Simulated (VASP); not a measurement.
# Re7B3 (P6_3mc) in VASP: single point with r2SCAN

Aim: the single point of Re7B3 with r2SCAN.

Everything below comes from runs of VASP 6.6.1. Logs are shortened: lines on timing, memory, paths and dates and some standing lists are left out, and cuts for length are marked.

## Step 1: The cell of the first run

The structure is hexagonal, space group P6_3mc (No. 186). Conventional cell: a = 7.521 Å, b = 7.521 Å, c = 4.894 Å, α = 90.00°, β = 90.00°, γ = 120.00°. Re (site symmetry 3m) has 3 B at 2.22 Å and 9 Re at 2.77 to 2.86 Å within 2.9 Å. Within 2.9 Å of Re (site symmetry m) lie 3 B at 2.19 to 2.21 Å and 5 Re at 2.77 to 2.86 Å. Within 3.0 Å of Re (site symmetry m) lie 4 B at 2.25 to 2.65 Å and 10 Re at 2.72 to 2.93 Å. B (site symmetry m) has 8 Re at 2.19 to 2.65 Å within 2.9 Å.

## Step 2: Single point, r2SCAN

The input, POSCAR:

```
Re7B3
1.0
    7.5211061013      0.0000000000      0.0000000000
   -3.7605530507      6.5134689483      0.0000000000
    0.0000000000      0.0000000000      4.8944515400
Re B
14 6
Direct
    0.3333333300      0.6666666700      0.0840088300
    0.6666666700      0.3333333300      0.5840088300
    0.7543759800      0.8771879900      0.2522549800
    0.1228120100      0.8771879900      0.2522549800
    0.1228120100      0.2456240200      0.2522549800
    0.2456240200      0.1228120100      0.7522549800
    0.8771879900      0.1228120100      0.7522549800
    0.8771879900      0.7543759800      0.7522549800
    0.9082365100      0.4541182600      0.0498628700
    0.5458817400      0.4541182600      0.0498628700
    0.5458817400      0.0917634900      0.0498628700
    0.0917634900      0.5458817400      0.5498628700
    0.4541182600      0.5458817400      0.5498628700
    0.4541182600      0.9082365100      0.5498628700
    0.3787665800      0.1893832900      0.3405398700
    0.8106167100      0.1893832900      0.3405398700
    0.8106167100      0.6212334200      0.3405398700
    0.6212334200      0.8106167100      0.8405398700
    0.1893832900      0.8106167100      0.8405398700
    0.1893832900      0.3787665800      0.8405398700
```

The input, INCAR.step1:

```
SYSTEM = Re7B3
PREC = Accurate
ENCUT = 520
ISMEAR = 0
SIGMA = 0.1
LREAL = Auto
LASPH = .True.
NELM = 100
NBANDS = 74
GGA = PE
ALGO = Normal
EDIFF = 1E-4
LWAVE = .True.
LCHARG = .False.
```

The input, INCAR.step2:

```
SYSTEM = Re7B3
PREC = Accurate
ENCUT = 520
EDIFF = 1E-6
ISMEAR = 0
SIGMA = 0.1
LREAL = Auto
LASPH = .True.
NELM = 100
ALGO = Normal
ISIF = 2
LWAVE = .False.
LCHARG = .True.
METAGGA = R2SCAN
LMIXTAU = .True.
LELF = .True.
LVHAR = .True.
NBANDS = 74
ISTART = 1
```

The input, KPOINTS:

```
regular mesh
0
Gamma
  3 3 4
  0 0 0
```

Potentials or basis: VASP PAW PBE potentials, release 64 (Re, B).

On the command line:

```
> cat potpaw_PBE.64/Re/POTCAR potpaw_PBE.64/B/POTCAR > POTCAR
> cp INCAR.step1 INCAR
> mpirun -np 1 vasp_std > vasp.out
> cp INCAR.step2 INCAR
> mpirun -np 1 vasp_std > vasp.out
```

OUTCAR:

```text
SYSTEM = Re7B3
   PREC = Accurate
   ENCUT = 520
   EDIFF = 1E-6
   ISMEAR = 0
   LREAL = Auto
   LASPH = .True.
   NELM = 100
   ISIF = 2
   METAGGA = R2SCAN
   ISTART = 1

 ion  position               nearest neighbor table
   1  0.333  0.667  0.084-  19 2.22  18 2.22  20 2.22  12 2.77  14 2.77  13 2.77   9 2.77  11 2.77
                            10 2.77   4 2.86   3 2.86   5 2.86  12 3.05  14 3.05  13 3.05
   2  0.667  0.333  0.584-  16 2.22  15 2.22  17 2.22   9 2.77  11 2.77  10 2.77  12 2.77  14 2.77
                            13 2.77   7 2.86   6 2.86   8 2.86   9 3.05  11 3.05  10 3.05
   3  0.754  0.877  0.252-  18 2.19  16 2.21  17 2.21   5 2.77   4 2.77  14 2.79  13 2.79   1 2.86
                             7 2.92   7 2.92   8 2.92   8 2.92  10 2.93  11 2.93
   4  0.123  0.877  0.252-  19 2.19  17 2.21  15 2.21   3 2.77   5 2.77  14 2.79  12 2.79   1 2.86
                             8 2.92   8 2.92   6 2.92   6 2.92  11 2.93   9 2.93
   5  0.123  0.246  0.252-  20 2.19  16 2.21  15 2.21   3 2.77   4 2.77  12 2.79  13 2.79   1 2.86
                             7 2.92   7 2.92   6 2.92   6 2.92  10 2.93   9 2.93
   6  0.246  0.123  0.752-  15 2.19  19 2.21  20 2.21   8 2.77   7 2.77  11 2.79  10 2.79   2 2.86
                             4 2.92   4 2.92   5 2.92   5 2.92  13 2.93  14 2.93
   7  0.877  0.123  0.752-  16 2.19  20 2.21  18 2.21   6 2.77   8 2.77  11 2.79   9 2.79   2 2.86
                             5 2.92   5 2.92   3 2.92   3 2.92  14 2.93  12 2.93
   8  0.877  0.754  0.752-  17 2.19  19 2.21  18 2.21   6 2.77   7 2.77   9 2.79  10 2.79   2 2.86
                             4 2.92   4 2.92   3 2.92   3 2.92  13 2.93  12 2.93
   9  0.908  0.454  0.050-  17 2.25  16 2.25  19 2.65  20 2.65  12 2.72  12 2.72  11 2.73  10 2.73
[... 19 lines left out ...]
  19  0.189  0.811  0.841-   4 2.19   8 2.21   6 2.21   1 2.22  14 2.25  12 2.25  11 2.65   9 2.65

  20  0.189  0.379  0.841-   5 2.19   7 2.21   6 2.21   1 2.22  12 2.25  13 2.25  10 2.65   9 2.65

  LATTYP: Found a hexagonal cell.
 ALAT       =     7.5211061013
 C/A-ratio  =     0.6507621983

  Lattice vectors:

 A1 = (   7.5211061013,   0.0000000000,   0.0000000000)
 A2 = (  -3.7605530507,   6.5134689483,   0.0000000000)
 A3 = (   0.0000000000,   0.0000000000,   4.8944515400)

Analysis of symmetry for initial positions (statically):
=====================================================================
 Subroutine PRICEL returns:
 Original cell was already a primitive cell.

 Routine SETGRP: Setting up the symmetry group for a
 hexagonal supercell.

 Subroutine GETGRP returns: Found 12 space group operations
 (whereof  6 operations were pure point group operations)
 out of a pool of 24 trial point group operations.

The static configuration has the point symmetry C_3v.
 The point group associated with its full space group is C_6v.
[... 144 lines left out ...]
   PSTRESS=    0.0 pullay stress
   NELECT =     116.0000    total number of electrons
   NUPDOWN=      -1.0000    fix difference up-down
   EMIN   =  10.00;   EMAX   =-10.00  energy-range for DOS
   EFERMI =   0.00;   METHOD = LEGACY
   ISMEAR =     0;   SIGMA  =   0.10  broadening in eV -4-tet -1-fermi 0-gaus
   EFERMI_NEDOS =   21; number of points for ismear=-14 and -15
   IALGO  =     38    algorithm
   IMIX   =      4    mixing-type and parameters
     AMIX     =   0.40;   BMIX     =  1.00
     AMIX_MAG =   1.60;   BMIX_MAG =  1.00
  volume/ion in A,a.u.               =      11.99        80.90
  Fermi-wavevector in a.u.,A,eV,Ry     =   1.285173  2.428624 22.472316  1.651669
  Thomas-Fermi vector in A             =   2.417323
   LORBIT       =      0    0 simple, 1 ext, 2 COOP (PROOUT), +10 PAW based schemes
   METAGGA = R2SCAN    functional components
   LHFCALC =     F    Hartree Fock is set to
   AEXX    =    0.0000 exact exchange contribution
   IVDW    =     0    specifies the selected vdW correction
   LEPSILON=     F    determine dielectric tensor
   LRPA    =     F    only Hartree local field effects (RPA)
 non-spin polarized calculation
 Gauss-broadening in eV      SIGMA  =   0.10
  energy-cutoff  :      520.00
  volume of cell :      239.77
 maximum number of plane-waves:      6498
 NGX is ok and might be reduce to    56
   NGX = 27   NGY = 27   NGZ = 19

 number of electron     116.0000003 magnetization

 Free energy of the ion-electron system (eV)
  ---------------------------------------------------
  ext. energy  EPLUGINS =         0.00000000
  ---------------------------------------------------
  free energy    TOTEN  =      -782.93021566 eV

  energy without entropy =     -782.87811375  energy(sigma->0) =     -782.90416470

 E-fermi :   8.5913     XC(G=0): -14.8714

 val. band max:        8.5718201609   @ k =   0.0000   0.0000   0.2500
 cond. band min:       8.6420600529   @ k =   0.3333   0.3333   0.2500
 fundamental gap:      0.0702398920
 Fermi energy:         8.5913021151

 k-point     1 :       0.0000    0.0000    0.0000
  band No.  band energies     occupation
      1      -4.5413      2.00000
      2      -1.6377      2.00000
      3      -1.4072      2.00000
      4      -1.4072      2.00000
      5      -1.3620      2.00000
      6      -1.3620      2.00000
[... 646 lines left out ...]
     69      10.1178      0.00000
     70      10.1180      0.00000
 [bands above 70 left out]

------------------------ aborting loop because EDIFF is reached ----------------------------------------

  FORCE on cell =-STRESS in cart. coord.  units (eV):
  Direction    XX          YY          ZZ          XY          YZ          ZX
  --------------------------------------------------------------------------------------
  -------------------------------------------------------------------------------------
  Total       -2.7259907     -2.7259907     -0.4667746      0.0000000      0.0000000      0.0000000
  in kB      -18.2153220    -18.2153220     -3.1190308      0.0000000      0.0000000      0.0000000
  external PRESSURE =     -13.1832249 kB  Pullay stress =       0.0000000 kB

 VOLUME and BASIS-vectors are now :
 -----------------------------------------------------------------------------
  energy-cutoff  :      520.00
  volume of cell :      239.77
      direct lattice vectors                 reciprocal lattice vectors
     7.521106101  0.000000000  0.000000000     0.132959167  0.076764011  0.000000000
    -3.760553051  6.513468948  0.000000000     0.000000000  0.153528021  0.000000000
     0.000000000  0.000000000  4.894451540     0.000000000  0.000000000  0.204312984

 POSITION                                       TOTAL-FORCE (eV/Angst)
 -----------------------------------------------------------------------------------
     -0.00000      4.34231      0.41118        -0.000000     -0.000000      0.303903
      3.76055      2.17116      2.85840        -0.000000     -0.000000      0.303903
      2.37503      5.71354      1.23465         0.053597      0.030944      0.015898
     -2.37503      5.71354      1.23465        -0.053597      0.030944      0.015898
     -0.00000      1.59986      1.23465         0.000000     -0.061888      0.015898
      1.38552      0.79993      3.68188        -0.053597     -0.030944      0.015898
[... 12 lines left out ...]
     -1.62400      5.27993      4.11398         0.047237     -0.027272      0.011068
     -0.00000      2.46708      4.11398        -0.000000      0.054545      0.011068
 -----------------------------------------------------------------------------------
    total drift:                                0.000000      0.000000      0.033676

  FREE ENERGIE OF THE ION-ELECTRON SYSTEM (eV)
  ---------------------------------------------------
  free  energy   TOTEN  =      -782.9302156599 eV

  energy  without entropy=     -782.8781137480  energy(sigma->0) =     -782.90416470
```

OSZICAR.step1:

```text
N       E                     dE             d eps       ncg     rms          rms(c)
DAV:   1     0.258388366423E+04    0.25839E+04   -0.32268E+04  1860   0.194E+03
DAV:   2     0.134079876576E+03   -0.24498E+04   -0.23460E+04  2106   0.179E+03
DAV:   3    -0.177414321775E+03   -0.31149E+03   -0.28872E+03  2580   0.954E+02
DAV:   4    -0.230662034071E+03   -0.53248E+02   -0.49645E+02  2656   0.239E+02
DAV:   5    -0.237437287218E+03   -0.67753E+01   -0.63204E+01  2496   0.132E+02    0.135E+02
DAV:   6    -0.219280458380E+03    0.18157E+02   -0.80753E+01  2326   0.850E+01    0.402E+01
DAV:   7    -0.218603682905E+03    0.67678E+00   -0.15030E+01  2344   0.374E+01    0.126E+01
DAV:   8    -0.218499912248E+03    0.10377E+00   -0.25679E+00  2568   0.203E+01    0.707E+00
DAV:   9    -0.218372778844E+03    0.12713E+00   -0.67748E-01  2408   0.924E+00    0.264E+00
DAV:  10    -0.218373437497E+03   -0.65865E-03   -0.15821E-01  2464   0.498E+00    0.109E+00
DAV:  11    -0.218372707789E+03    0.72971E-03   -0.29781E-02  2448   0.201E+00    0.697E-01
DAV:  12    -0.218373070743E+03   -0.36295E-03   -0.10799E-02  2584   0.108E+00    0.451E-01
DAV:  13    -0.218372826336E+03    0.24441E-03   -0.30484E-03  2232   0.830E-01    0.149E-01
DAV:  14    -0.218372791436E+03    0.34900E-04   -0.35319E-04  1224   0.295E-01
   1 F= -.21837279E+03 E0= -.21834406E+03  d E =-.574702E-01
```

Run time: 12 min. Hardware: 1 thread of AMD EPYC 9R14 (Zen 4), shared host; peak memory 0.37 GiB.

What came out:

```
Free energy            : -782.9302 eV
Pressure               : -1.3 GPa
Largest force          : 0.304 eV/Å
Band gap on the k mesh : zero (band 58 reaches 8.92 eV, above the bottom of band 59 at 8.37 eV)
```

Forces in eV/Å, atoms in the order of the input:
```
Re   0.000  0.000  0.304
Re   0.000  0.000  0.304
Re   0.054  0.031  0.016
Re  -0.054  0.031  0.016
Re   0.000 -0.062  0.016
Re  -0.054 -0.031  0.016
Re   0.054 -0.031  0.016
Re   0.000  0.062  0.016
Re   0.116  0.067 -0.128
Re  -0.116  0.067 -0.128
Re   0.000 -0.134 -0.128
Re  -0.116 -0.067 -0.128
Re   0.116 -0.067 -0.128
Re   0.000  0.134 -0.128
B    0.047  0.027  0.011
B   -0.047  0.027  0.011
B    0.000 -0.055  0.011
B   -0.047 -0.027  0.011
B    0.047 -0.027  0.011
B    0.000  0.055  0.011
```

Stress tensor (GPa, compression positive):
```
-1.82  0.00  0.00
 0.00 -1.82  0.00
 0.00  0.00 -0.31
```

Caveat: the PAW data sets were made with another functional, which shifts forces and pressure a little; spin-orbit coupling is left out, which moves the levels of the heavy elements.
